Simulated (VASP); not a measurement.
# YTl (Pm-3m) in VASP: notebook

One crystal, YTl, is run at these levels: PBEsol; tasks: single point.

Program: VASP 6.6.1. These are calculated values, not measurements. Logs are shortened: lines on timing, memory, paths and dates and some standing lists are left out, and cuts for length are marked.

## Step 1: The structure

Symmetry: Pm-3m, No. 221, cubic system. The conventional cell has a = 3.719 Å, b = 3.719 Å, c = 3.719 Å, α = 90.00°, β = 90.00°, γ = 90.00°. Around Y (site symmetry m-3m) lie 8 Tl at 3.22 Å. Tl (site symmetry m-3m) is surrounded by 8 Y at 3.22 Å.

## Step 2: Single point, PBEsol

Input file INCAR:

```
SYSTEM = YTl
PREC     = Accurate       ! precision mode
ENCUT    = 520            ! plane-wave cutoff, eV
EDIFF    = 1E-6           ! SCF threshold, eV
ISMEAR   = 1              ! smearing method
SIGMA    = 0.1            ! smearing width, eV
LREAL    = .FALSE.        ! projectors in reciprocal space
LASPH    = .TRUE.         ! aspherical terms in the spheres
NELM     = 100            ! most SCF steps
ALGO     = Normal         ! electronic algorithm
ISIF     = 2              ! what is computed and relaxed
LWAVE    = .FALSE.        ! write WAVECAR
LCHARG   = .FALSE.        ! write CHGCAR
GGA      = PS             ! functional
NBANDS   = 19             ! bands
```

Input file KPOINTS:

```
Automatic mesh
0
G
  8 8 8
  0 0 0
```

Input file POSCAR:

```
YTl
1.0
    3.7194775013      0.0000000000      0.0000000000
    0.0000000000      3.7194775013      0.0000000000
    0.0000000000      0.0000000000      3.7194775013
Y Tl
1 1
Direct
    0.5000000000      0.5000000000      0.5000000000
    0.0000000000      0.0000000000      0.0000000000
```

Potentials or basis: VASP PAW PBE potentials, release 64 (Y_sv, Tl_d).

Launch:

```bash
cat potpaw_PBE.64/Y_sv/POTCAR potpaw_PBE.64/Tl_d/POTCAR > POTCAR
mpirun -np 1 vasp_std > vasp.out
```

OUTCAR:

```text
SYSTEM = YTl
   PREC = Accurate
   ENCUT = 520
   EDIFF = 1E-6
   ISMEAR = 1
   LREAL = .FALSE.
   LASPH = .TRUE.
   NELM = 100
   ISIF = 2
   GGA = PS

 ion  position               nearest neighbor table
   1  0.500  0.500  0.500-   2 3.22   2 3.22   2 3.22   2 3.22   2 3.22   2 3.22   2 3.22   2 3.22

   2  0.000  0.000  0.000-   1 3.22   1 3.22   1 3.22   1 3.22   1 3.22   1 3.22   1 3.22   1 3.22

  LATTYP: Found a simple cubic cell.
 ALAT       =     3.7194775013

  Lattice vectors:

 A1 = (   3.7194775013,   0.0000000000,   0.0000000000)
 A2 = (   0.0000000000,   3.7194775013,   0.0000000000)
 A3 = (   0.0000000000,   0.0000000000,   3.7194775013)

Analysis of symmetry for initial positions (statically):
=====================================================================
 Subroutine PRICEL returns:
 Original cell was already a primitive cell.

 Routine SETGRP: Setting up the symmetry group for a
 simple cubic supercell.

 Subroutine GETGRP returns: Found 48 space group operations
[... 9 lines left out ...]

 Routine SETGRP: Setting up the symmetry group for a
 simple cubic supercell.

 Subroutine GETGRP returns: Found 48 space group operations
[... 11 lines left out ...]
                                     Primitive cell

  volume of cell :      51.4572

  direct lattice vectors                    reciprocal lattice vectors
     3.719477501  0.000000000  0.000000000     0.268854967  0.000000000  0.000000000
     0.000000000  3.719477501  0.000000000     0.000000000  0.268854967  0.000000000
     0.000000000  0.000000000  3.719477501     0.000000000  0.000000000  0.268854967

  length of vectors
     3.719477501  3.719477501  3.719477501     0.268854967  0.268854967  0.268854967

  position of ions in fractional coordinates (direct lattice)
     0.500000000  0.500000000  0.500000000
     0.000000000  0.000000000  0.000000000

  ion indices of the primitive-cell ions
   primitive index   ion index
                 1           1
                 2           2

----------------------------------------------------------------------------------------

 KPOINTS: Automatic mesh

Automatic generation of k-mesh.
 Grid dimensions read from file:
 generate k-points for:    8    8    8

 Generating k-lattice:

  Cartesian coordinates                     Fractional coordinates (reciprocal lattice)
     0.033606871  0.000000000  0.000000000     0.125000000  0.000000000  0.000000000
     0.000000000  0.033606871  0.000000000     0.000000000  0.125000000  0.000000000
     0.000000000  0.000000000  0.033606871     0.000000000  0.000000000  0.125000000

  Length of vectors
     0.033606871  0.033606871  0.033606871

  Shift w.r.t. Gamma in fractional coordinates (k-lattice)
     0.000000000  0.000000000  0.000000000

 Subroutine IBZKPT returns following result:
 ===========================================

 Found     35 irreducible k-points:

 Following reciprocal coordinates:
            Coordinates               Weight
  0.000000  0.000000  0.000000      1.000000
  0.125000  0.000000  0.000000      6.000000
  0.250000  0.000000  0.000000      6.000000
  0.375000  0.000000  0.000000      6.000000
  0.500000  0.000000  0.000000      3.000000
  0.125000  0.125000  0.000000     12.000000
[... 16 lines left out ...]
  0.375000  0.375000  0.125000     24.000000
  0.500000  0.375000  0.125000     24.000000
 [... further k-points ...]
   k-points           NKPTS =     35   k-points in BZ     NKDIM =     35   number of bands    NBANDS=     19
   number of dos      NEDOS =    301   number of ions     NIONS =      2
   total plane-waves  NPLWV =  21952
   dimension x,y,z NGX =    28 NGY =   28 NGZ =   28
   dimension x,y,z NGXF=    56 NGYF=   56 NGZF=   56
   ions per type =               1   1
   NGX,Y,Z   is equivalent  to a cutoff of  12.51, 12.51, 12.51 a.u.
   NGXF,Y,Z  is equivalent  to a cutoff of  25.03, 25.03, 25.03 a.u.
 SYSTEM =  YTl
   PREC   = accura    normal or accurate (medium, high low for compatibility)
   ISTART =      0    job   : 0-new  1-cont  2-samecut
   ICHARG =      2    charge: 1-file 2-atom 10-const
   ISPIN  =      1    spin polarized calculation?
   LNONCOLLINEAR =      F non collinear calculations
   LSORBIT =      F    spin-orbit coupling
   LASPH  =      T    aspherical Exc in radial PAW
   ENCUT  =  520.0 eV  38.22 Ry    6.18 a.u.   6.92  6.92  6.92*2*pi/ulx,y,z
   NELM   =    100;   NELMIN=  2; NELMDL= -5     # of ELM steps
   EDIFF  = 0.1E-05   stopping-criterion for ELM
   LREAL  =      F    real-space projection
   EDIFFG = 0.1E-04   stopping-criterion for IOM
   NSW    =      0    number of steps for IOM
   IBRION =     -1    ionic relax: 0-MD 1-quasi-New 2-CG
   NFREE  =      0    steps in history (QN), initial steepest desc. (CG)
   ISIF   =      2    stress and relaxation
   ISYM   =      2    0-nonsym 1-usesym 2-fastsym
   POTIM  = 0.5000    time-step for ionic-motion
   TEBEG  =    0.0;   TEEND  =   0.0 temperature during run
   PSTRESS=    0.0 pullay stress
   NELECT =      24.0000    total number of electrons
   NUPDOWN=      -1.0000    fix difference up-down
   EMIN   =  10.00;   EMAX   =-10.00  energy-range for DOS
   EFERMI =   0.00;   METHOD = LEGACY
   ISMEAR =     1;   SIGMA  =   0.10  broadening in eV -4-tet -1-fermi 0-gaus
   EFERMI_NEDOS =   21; number of points for ismear=-14 and -15
   IALGO  =     38    algorithm
   IMIX   =      4    mixing-type and parameters
     AMIX     =   0.40;   BMIX     =  1.00
     AMIX_MAG =   1.60;   BMIX_MAG =  1.00
  volume/ion in A,a.u.               =      25.73       173.63
  Fermi-wavevector in a.u.,A,eV,Ry     =   1.269589  2.399176 21.930651  1.611857
  Thomas-Fermi vector in A             =   2.402623
   LORBIT       =      0    0 simple, 1 ext, 2 COOP (PROOUT), +10 PAW based schemes
   GGA     = PS    functional components
   LHFCALC =     F    Hartree Fock is set to
   AEXX    =    0.0000 exact exchange contribution
   IVDW    =     0    specifies the selected vdW correction
   LEPSILON=     F    determine dielectric tensor
   LRPA    =     F    only Hartree local field effects (RPA)
 non-spin polarized calculation
 Methfessel and Paxton  Order N= 1 SIGMA  =   0.10
  energy-cutoff  :      520.00
  volume of cell :       51.46
 maximum number of plane-waves:      1406
 NGX is ok and might be reduce to    28
   NGX = 13   NGY = 13   NGZ = 13

 number of electron      24.0000011 magnetization

 Free energy of the ion-electron system (eV)
  ---------------------------------------------------
  ext. energy  EPLUGINS =         0.00000000
  ---------------------------------------------------
  free energy    TOTEN  =       -10.38386699 eV

  energy without entropy =      -10.38224836  energy(sigma->0) =      -10.38332745

 E-fermi :   6.1574     XC(G=0): -10.7432

 val. band max:        6.1550569744   @ k =   0.3750   0.1250   0.0000
 cond. band min:       6.1607346521   @ k =   0.5000   0.0000   0.0000
 fundamental gap:      0.0056776777
 Fermi energy:         6.1573563502

 k-point     1 :       0.0000    0.0000    0.0000
  band No.  band energies     occupation
      1     -36.6894      2.00000
      2     -16.6295      2.00000
      3     -16.6295      2.00000
      4     -16.6295      2.00000
      5      -5.5666      2.00000
      6      -5.5666      2.00000
[... 11 lines left out ...]
     18       9.8163      0.00000
     19      12.0243      0.00000

 k-point     2 :       0.1250    0.0000    0.0000
  band No.  band energies     occupation
      1     -36.6872      2.00000
      2     -16.6677      2.00000
      3     -16.6272      2.00000
      4     -16.6272      2.00000
      5      -5.5596      2.00000
      6      -5.5218      2.00000
[... 11 lines left out ...]
     18      10.9161      0.00000
     19      13.1254      0.00000

 k-point     3 :       0.2500    0.0000    0.0000
  band No.  band energies     occupation
      1     -36.6819      2.00000
      2     -16.7585      2.00000
      3     -16.6215      2.00000
      4     -16.6215      2.00000
      5      -5.5425      2.00000
      6      -5.4151      2.00000
[... 11 lines left out ...]
     18      12.3590      0.00000
     19      14.2352      0.00000

 k-point     4 :       0.3750    0.0000    0.0000
  band No.  band energies     occupation
      1     -36.6765      2.00000
      2     -16.8472      2.00000
      3     -16.6158      2.00000
      4     -16.6158      2.00000
      5      -5.5254      2.00000
      6      -5.3491      2.00000
[... 11 lines left out ...]
     18      13.9582      0.00000
     19      14.1209      0.00000

 k-point     5 :       0.5000    0.0000    0.0000
  band No.  band energies     occupation
      1     -36.6743      2.00000
      2     -16.8833      2.00000
      3     -16.6134      2.00000
      4     -16.6134      2.00000
      5      -5.5183      2.00000
      6      -5.3573      2.00000
[... 11 lines left out ...]
     18      13.8426      0.00000
     19      15.5051      0.00000
[... 334 lines left out ...]
      2     -16.8207      2.00000
      3     -16.7265      2.00000
      4     -16.6370      2.00000
      5      -5.4541      2.00000
      6      -5.4081      2.00000
[... 11 lines left out ...]
     18      13.1907      0.00000
     19      13.7273      0.00000

 k-point    22 :       0.5000    0.2500    0.1250
  band No.  band energies     occupation
      1     -36.6653      2.00000
      2     -16.8541      2.00000
      3     -16.7221      2.00000
      4     -16.6335      2.00000
      5      -5.4754      2.00000
      6      -5.4034      2.00000
[... 11 lines left out ...]
     18      12.9456      0.00000
     19      13.7854      0.00000

 k-point    23 :       0.3750    0.3750    0.1250
  band No.  band energies     occupation
      1     -36.6624      2.00000
      2     -16.8094      2.00000
      3     -16.8026      2.00000
      4     -16.6280      2.00000
      5      -5.5082      2.00000
      6      -5.4063      2.00000
[... 11 lines left out ...]
     18      12.4086      0.00000
     19      13.6110      0.00000

 k-point    24 :       0.5000    0.3750    0.1250
  band No.  band energies     occupation
      1     -36.6603      2.00000
      2     -16.8384      2.00000
      3     -16.8000      2.00000
      4     -16.6243      2.00000
      5      -5.5307      2.00000
      6      -5.4139      2.00000
[... 11 lines left out ...]
     18      12.3340      0.00000
     19      13.4773      0.00000

 [... further k-points ...]

------------------------ aborting loop because EDIFF is reached ----------------------------------------

  FORCE on cell =-STRESS in cart. coord.  units (eV):
  Direction    XX          YY          ZZ          XY          YZ          ZX
  --------------------------------------------------------------------------------------
  -------------------------------------------------------------------------------------
  Total        0.2388580      0.2388580      0.2388580      0.0000000     -0.0000000      0.0000000
  in kB        7.4371173      7.4371173      7.4371173      0.0000000     -0.0000000      0.0000000
  external PRESSURE =       7.4371173 kB  Pullay stress =       0.0000000 kB

 VOLUME and BASIS-vectors are now :
 -----------------------------------------------------------------------------
  energy-cutoff  :      520.00
  volume of cell :       51.46
      direct lattice vectors                 reciprocal lattice vectors
     3.719477501  0.000000000  0.000000000     0.268854967  0.000000000  0.000000000
     0.000000000  3.719477501  0.000000000     0.000000000  0.268854967  0.000000000
     0.000000000  0.000000000  3.719477501     0.000000000  0.000000000  0.268854967

 POSITION                                       TOTAL-FORCE (eV/Angst)
 -----------------------------------------------------------------------------------
      1.85974      1.85974      1.85974         0.000000      0.000000      0.000000
      0.00000      0.00000      0.00000         0.000000      0.000000      0.000000
 -----------------------------------------------------------------------------------
    total drift:                               -0.000000      0.000000      0.000000

  FREE ENERGIE OF THE ION-ELECTRON SYSTEM (eV)
  ---------------------------------------------------
  free  energy   TOTEN  =       -10.3838669874 eV

  energy  without entropy=      -10.3822483626  energy(sigma->0) =      -10.38332745
```

Run time: 12 s. Hardware: 1 thread of Intel Xeon 6975P-C (Granite Rapids), shared host; peak memory 0.19 GiB.

What came out:

| Quantity | Value |
| --- | --- |
| Free energy | -10.3839 eV |
| Pressure | 0.7 GPa |
| Band gap on the k mesh | none (metal or under the smearing width) |

Caveat: the PAW data sets were made with another functional, which shifts forces and pressure a little.

[end of part 1 of 2]
